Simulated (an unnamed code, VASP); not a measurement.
# TlCl: VASP beside the unnamed code, part 2 of 2

One calculation is typed for both programs; each brings its own data sets. How far apart do they land? The cell is taken from a series of runs on this material, whose earlier steps may have relaxed, scaled, displaced or heated it; both programs get it as it stands.

VASP 6.6.1 and the unnamed code.

So far: Starting point; VASP: zone-centre phonons, LDA.

**3. The unnamed code: zone-centre phonons, LDA**

Level of this step: the unnamed code beside VASP: Kohn-Sham DFT, plane waves, LDA (unnamed code).

The unnamed code runs on its default PAW (the set named soft_2) files.

The same cell, functional (in two slightly different forms), mesh and smearing now go to the unnamed code, which takes its cutoff from its data sets.

Contents of input.yaml:

```yaml
crystal:
  lattice:
    - [2.0471888597, -5.7932056282, 0.0]
    - [2.0471888597, 5.7932056282, 0.0]
    - [0.0, 0.0, 4.568621429]
  atoms:
    - { symbol: Tl, position: [0.3912232107, 0.6087767893, 0.75] }
    - { symbol: Tl, position: [0.6087767893, 0.3912232107, 0.25] }
    - { symbol: Cl, position: [0.8588454324, 0.1411545676, 0.25] }
    - { symbol: Cl, position: [0.1411545676, 0.8588454324, 0.75] }
total_charge: -0.16
kpoints:
  mp_grid: { grid: [10, 10, 8] }
hamiltonian:
  xc: lda
scf:
  occupations: { method: fermi_dirac, width: 0.1 }
  n_extra_bands: 10
output:
  eigenvalues: true
phonons:
  method: dfpt
```

Command:

```sh
> dft run input.yaml --threads 4 --pin off --max-ram 8192MiB --backend cpu --events-out ev --progress --plain --runs-dir out
```

Numbers of over 12 decimals in the logs are rounded to 6 here.

The log of the run:

```text
scf.n_extra_bands = 10 over 21 filled bands (N_el = 40.2): the run solves 31 bands
zone centre: on kpoints.mp_grid the ground state, and the responses unless they are solved on pairs of k-points, stand on 155 of the mesh's 800 k-points, reduced under 4 symmetry operations, with k and −k counted as one. Each operation leaves every solved displacement unchanged or reverses it
Engine: dft, aarch64-unknown-linux-gnu
Pseudopotentials: kind: paw
Pseudopotential: Tl, paw, valence charge 13, recommended cutoff 420 eV (normal), Tl.paw
Pseudopotential: Cl, paw, valence charge 7, recommended cutoff 420 eV (normal), Cl.paw
Functional definition: SPW92
  exchange = slater_x
  correlation = pw_c
Crystal: 4 atoms, lattice volume = 108.366 Å³
Basis set: ecut = 420 eV, 2091 PW (Γ), exchange–correlation on 90×90×64 points (8 copies of the dense FFT grid, shifted against one another)
Bands: 31, of which v1, the nominal top of the filled ones, is band 20 counted from 1 (19 counted from 0)
Symmetry: 8 space group operations
k-points: 155 of 800 (irreducible under 4 space group operations, time reversal used)
Non-local potential: Tl, projectors of the file, l = 0: 2, l = 1: 2, l = 2: 2, l = 3: 1
Non-local potential: Cl, projectors of the file, l = 0: 2, l = 1: 2, l = 2: 2
PAW form: soft (Blöchl's): semilocal exchange-correlation on the pseudo side does not see the compensation charge
PAW frozen core: Tl, regenerated for the run's functional, and the local potential with it (the file was generated under x = pbe(κ = 0.804, μ = 0.219515), c = pbe(β = 0.066725))
PAW frozen core: Cl, regenerated for the run's functional, and the local potential with it (the file was generated under x = pbe(κ = 0.804, μ = 0.219515), c = pbe(β = 0.066725))
PAW one-centre angular grid: Tl, 590 points (default); XC on 64 Gauss nodes
PAW one-centre angular grid: Cl, 110 points (default); XC on 64 Gauss nodes
Initial density: superposition of atomic densities (neutral atoms scaled as one to the charged cell's electrons: chi_scale 0, normalization atom), corrected by the library's trained network
Initial wavefunctions: pseudopotential atomic-orbital guess
Functional: x = slater, c = lda
SCF iter   1: F=—  HF=-24383.726827 eV  |F-HF|=—  |Δ(HF+E_count)|=         —  Δρ=1.18e-2  dr2=1.92e-1  ethr=1.77e-3  ⟨swp⟩=7.9  Hψ=23851  notcnv=0  defer=108
preconditioner: auto → Kerker (q_TF=auto, 2.312 Å⁻¹)  [metal: Δε(μ)=0.019 eV  Ē_g=14.640 eV  σ=0.100 eV  W_gap=0.05  n_scr=26 (ndim 8)  ℏωp=22.6 eV  f_vac=0.014  D(μ)=0.55/eV (n_scr^D=0)]
SCF iter   2: F=—  HF=-24383.664000 eV  |F-HF|=—  |Δ(HF+E_count)|=   6.28e-2  Δρ=5.48e-3  dr2=4.46e-2  ethr=4.78e-4  ⟨swp⟩=2.0  Hψ=8251  notcnv=0  defer=174
SCF iter   3: F=—  HF=-24383.649173 eV  |F-HF|=—  |Δ(HF+E_count)|=   1.48e-2  Δρ=1.33e-3  dr2=1.98e-3  ethr=1.11e-4  ⟨swp⟩=2.7  Hψ=8220  notcnv=0  defer=174
SCF iter   4: F=—  HF=-24383.649179 eV  |F-HF|=—  |Δ(HF+E_count)|=   5.30e-6  Δρ=2.65e-4  dr2=1.02e-4  ethr=4.93e-6  ⟨swp⟩=1.9  Hψ=5684  notcnv=0  defer=174
SCF iter   5: F=—  HF=-24383.649201 eV  |F-HF|=—  |Δ(HF+E_count)|=   2.19e-5  Δρ=9.20e-5  dr2=1.31e-5  ethr=2.55e-7  ⟨swp⟩=3.0  Hψ=7343  notcnv=0  defer=174
SCF iter   6: F=—  HF=-24383.649206 eV  |F-HF|=—  |Δ(HF+E_count)|=   5.57e-6  Δρ=2.66e-5  dr2=1.43e-6  ethr=3.26e-8  ⟨swp⟩=2.5  Hψ=7347  notcnv=0  defer=174
SCF iter   7: F=—  HF=-24383.649204 eV  |F-HF|=—  |Δ(HF+E_count)|=   1.99e-6  Δρ=8.22e-6  dr2=1.55e-7  ethr=3.56e-9  ⟨swp⟩=2.5  Hψ=6977  notcnv=0  defer=174
SCF iter   8: F=—  HF=-24383.649204 eV  |F-HF|=—  |Δ(HF+E_count)|=   1.85e-8  Δρ=2.22e-6  dr2=1.61e-8  ethr=3.87e-10  ⟨swp⟩=2.1  Hψ=6161  notcnv=0  defer=174
SCF iter   9: F=—  HF=-24383.649204 eV  |F-HF|=—  |Δ(HF+E_count)|=   3.01e-9  Δρ=7.23e-7  dr2=9.96e-10  ethr=4.00e-11  ⟨swp⟩=2.6  Hψ=7205  notcnv=0  defer=174
SCF iter  10: F=—  HF=-24383.649204 eV  |F-HF|=—  |Δ(HF+E_count)|=  1.31e-10  Δρ=1.55e-7  dr2=7.14e-11  ethr=2.48e-12  ⟨swp⟩=2.5  Hψ=7304  notcnv=0  defer=174
SCF iter  11: F=-24383.649204 eV  HF=-24383.649204 eV  |F-HF|=3.64e-12  |Δ(HF+E_count)|=  7.28e-12  Δρ=5.63e-8  dr2=8.82e-12  ethr=1.00e-12  ⟨swp⟩=10.4  Hψ=22309  notcnv=0
SCF 1 converged in 11 iterations: F = -24383.649204 eV  dr2 = 8.82e-12
  greatest PAW one-centre occupation: 0.967 electrons in one spin orbital (limit 2), on the Tl atom at site 1 (counted from 0), in its partial waves of l = 2
DFPT response loops at Γ: preconditioner auto → Kerker (q_TF=auto, 2.312 Å⁻¹) (partly filled bands, converged f_vac=0.008); β = 1.00, the filter's whole step (`scf.mixing.beta` (0.50) is not read by the response loops under this deck's `scf.mixing.preconditioner`; to damp them name `kerker` or `kerker_dos`, under which they read `scf.mixing.beta`, and type it under 1.00, their step now; both keys bind the ground state too); Broyden in place of MSR1
SCF converged after 11 iterations
Free energy (F): -24383.649204 eV
Harris-Foulkes:  -24383.649204 eV  (|F-HF|=3.64e-12)
Internal energy: -24383.630602 eV  (E = F + TS)
E sigma→0 (E₀):  -24383.639903 eV
Entropy (-TS):   -0.018602 eV (-4.651 meV/atom)
Fermi energy:    8.007769 eV
--- Per-component energies (eV) ---
  E_band       = -72.244741
  E_kinetic    = 987.953390
  E_local      = -2398.529516  (includes V_loc(G=0)·N_el)
  E_nonlocal   = 705.079168
  E_hartree    = 852.375857
  E_xc         = -671.895628
  E_vxc        = -531.439665  (∫ρ·V_xc dr)
  E_paw        = -20982.803084  (= ΣΔE_a)
  E_vpaw       = -540.060085  (= ΣTr[D̂ρ^β])
  E_aug_tail   = 0.000264  (compensation charges beyond the density's cutoff)
  E_ewald      = -2875.908913
  E_core_change = 0.097862  (= ΣΔE_core)
  E_smearing   = -0.018602  (= −TS)
  E_closure    = 0.000000  (closes the sum)
  E_deformation_potential = -1.985313  (in the stress; not in F)
  Σ components = -24383.649204   (vs F -24383.649204, Δ=0.00e0)
--- Band table (eV; the first three rows and the last of 155) ---
  k-point 0: bands = [... 16 lower, 3.2946, 3.3873, 3.4523, 4.1979, 10.2813, 11.0536, 11.5881, 11.7904, ... 7 higher]
  k-point 1: bands = [... 16 lower, 3.3506, 3.5036, 3.6511, 4.2790, 10.2793, 10.3606, 11.3924, 12.3001, ... 7 higher]
  k-point 2: bands = [... 16 lower, 3.4955, 3.6276, 4.2128, 4.6638, 9.3370, 10.5182, 10.9888, 11.0282, ... 7 higher]
  k-point 154: bands = [... 16 lower, 3.8031, 3.8031, 5.2956, 5.2956, 7.9113, 7.9113, 11.1933, 11.1933, ... 7 higher]
--- Phonons (Γ-DFPT): 6 representative perturbations + reference, on 155 of 800 k-points (Σ response iterations 18) ---
  k mesh reduced under 4 symmetry operations, with k and −k counted as one. Each operation leaves every solved displacement unchanged or reverses it
  ASR residual: 6.621e-5 → 0.000e0 eV/Å²; symmetrization residual: 4.705e-6 eV/Å²
  ASR residual per site (eV/Å²): 2.19e-5 2.19e-5 6.62e-5 6.62e-5
  Γ frequencies (cm⁻¹): 0.00 0.00 0.00 22.88 40.78 55.87 91.72 93.60 105.34 105.97 109.88 121.39
  non-analytic LO–TO correction: not included (Born effective charges unavailable; polar crystals: no LO–TO splitting at Γ)
```

Elapsed: 68 s, on 4 threads of Arm Neoverse V2, shared host; peak memory 1.5 GiB.

Reading the cycles: dr2 is the Hartree energy of the density residual (eV), the measure of convergence; HF is the Harris–Foulkes estimate of the energy, which meets the free energy F at convergence.

**4. Comparison**

Known differences besides the potentials themselves: the two LDA forms differ slightly; the cutoff is 420 eV in the unnamed code and 500 eV in VASP; VASP's log shows a relativistic correction to its local exchange, the unnamed code's none. Total energies have different zeros and are not compared.

Both answers:

```csv
quantity,unnamed code,VASP,difference
optical mode 1 (cm⁻¹),22.9,23.2,-0.3
optical mode 2 (cm⁻¹),40.8,41.7,-0.9
optical mode 3 (cm⁻¹),55.9,55.9,-0.02 %
optical mode 4 (cm⁻¹),91.7,93.2,-1.60 %
optical mode 5 (cm⁻¹),93.6,94.6,-1.01 %
optical mode 6 (cm⁻¹),105.3,106.2,-0.83 %
optical mode 7 (cm⁻¹),106.0,108.0,-1.88 %
optical mode 8 (cm⁻¹),109.9,110.7,-0.71 %
optical mode 9 (cm⁻¹),121.4,122.1,-0.55 %
```

Modes are paired by rising frequency, not by their patterns, so a pair may set unlike modes beside each other; they are those without the splitting of longitudinal modes. The cell carries a charge of -0.16 e against a uniform background, so its pressure also hangs on how the neutralising background is counted, and in a defect's cell a gap may be the spacing between its levels.

**5. Results**

| Item | Value |
| --- | --- |
| r.m.s. difference of the optical zone-centre modes, each program's sorted by frequency (zone-centre phonons, LDA) | 1.1 cm⁻¹ |
| difference in optical mode 7 (zone-centre phonons, LDA) | -1.9 % |

What this shows: The r.m.s. difference of the optical zone-centre modes, each program's sorted by frequency is 1.1 cm⁻¹ (zone-centre phonons, LDA). Among the rows given in per cent, the largest difference of the zone-centre phonons, LDA pair is in optical mode 7, -1.9 %. Such differences can come from data sets, numerical settings and the points named under the comparisons, not from the functional's error against experiment.

[Lines on the potential files, build, host, timing and source positions are cut from VASP's logs without a mark.]

[Logs are printed without paths, hosts, clocks, repeated set-up lines and the standing remarks that a program may print on its own settings, such as how far it seeks lower states.]

[Hosts, paths, dates, database ids (printed as entryN), source tags and the programs' standing remarks are cut or masked in the printed files.]

[VASP runs that did not converge can be left out without a line of their own.]
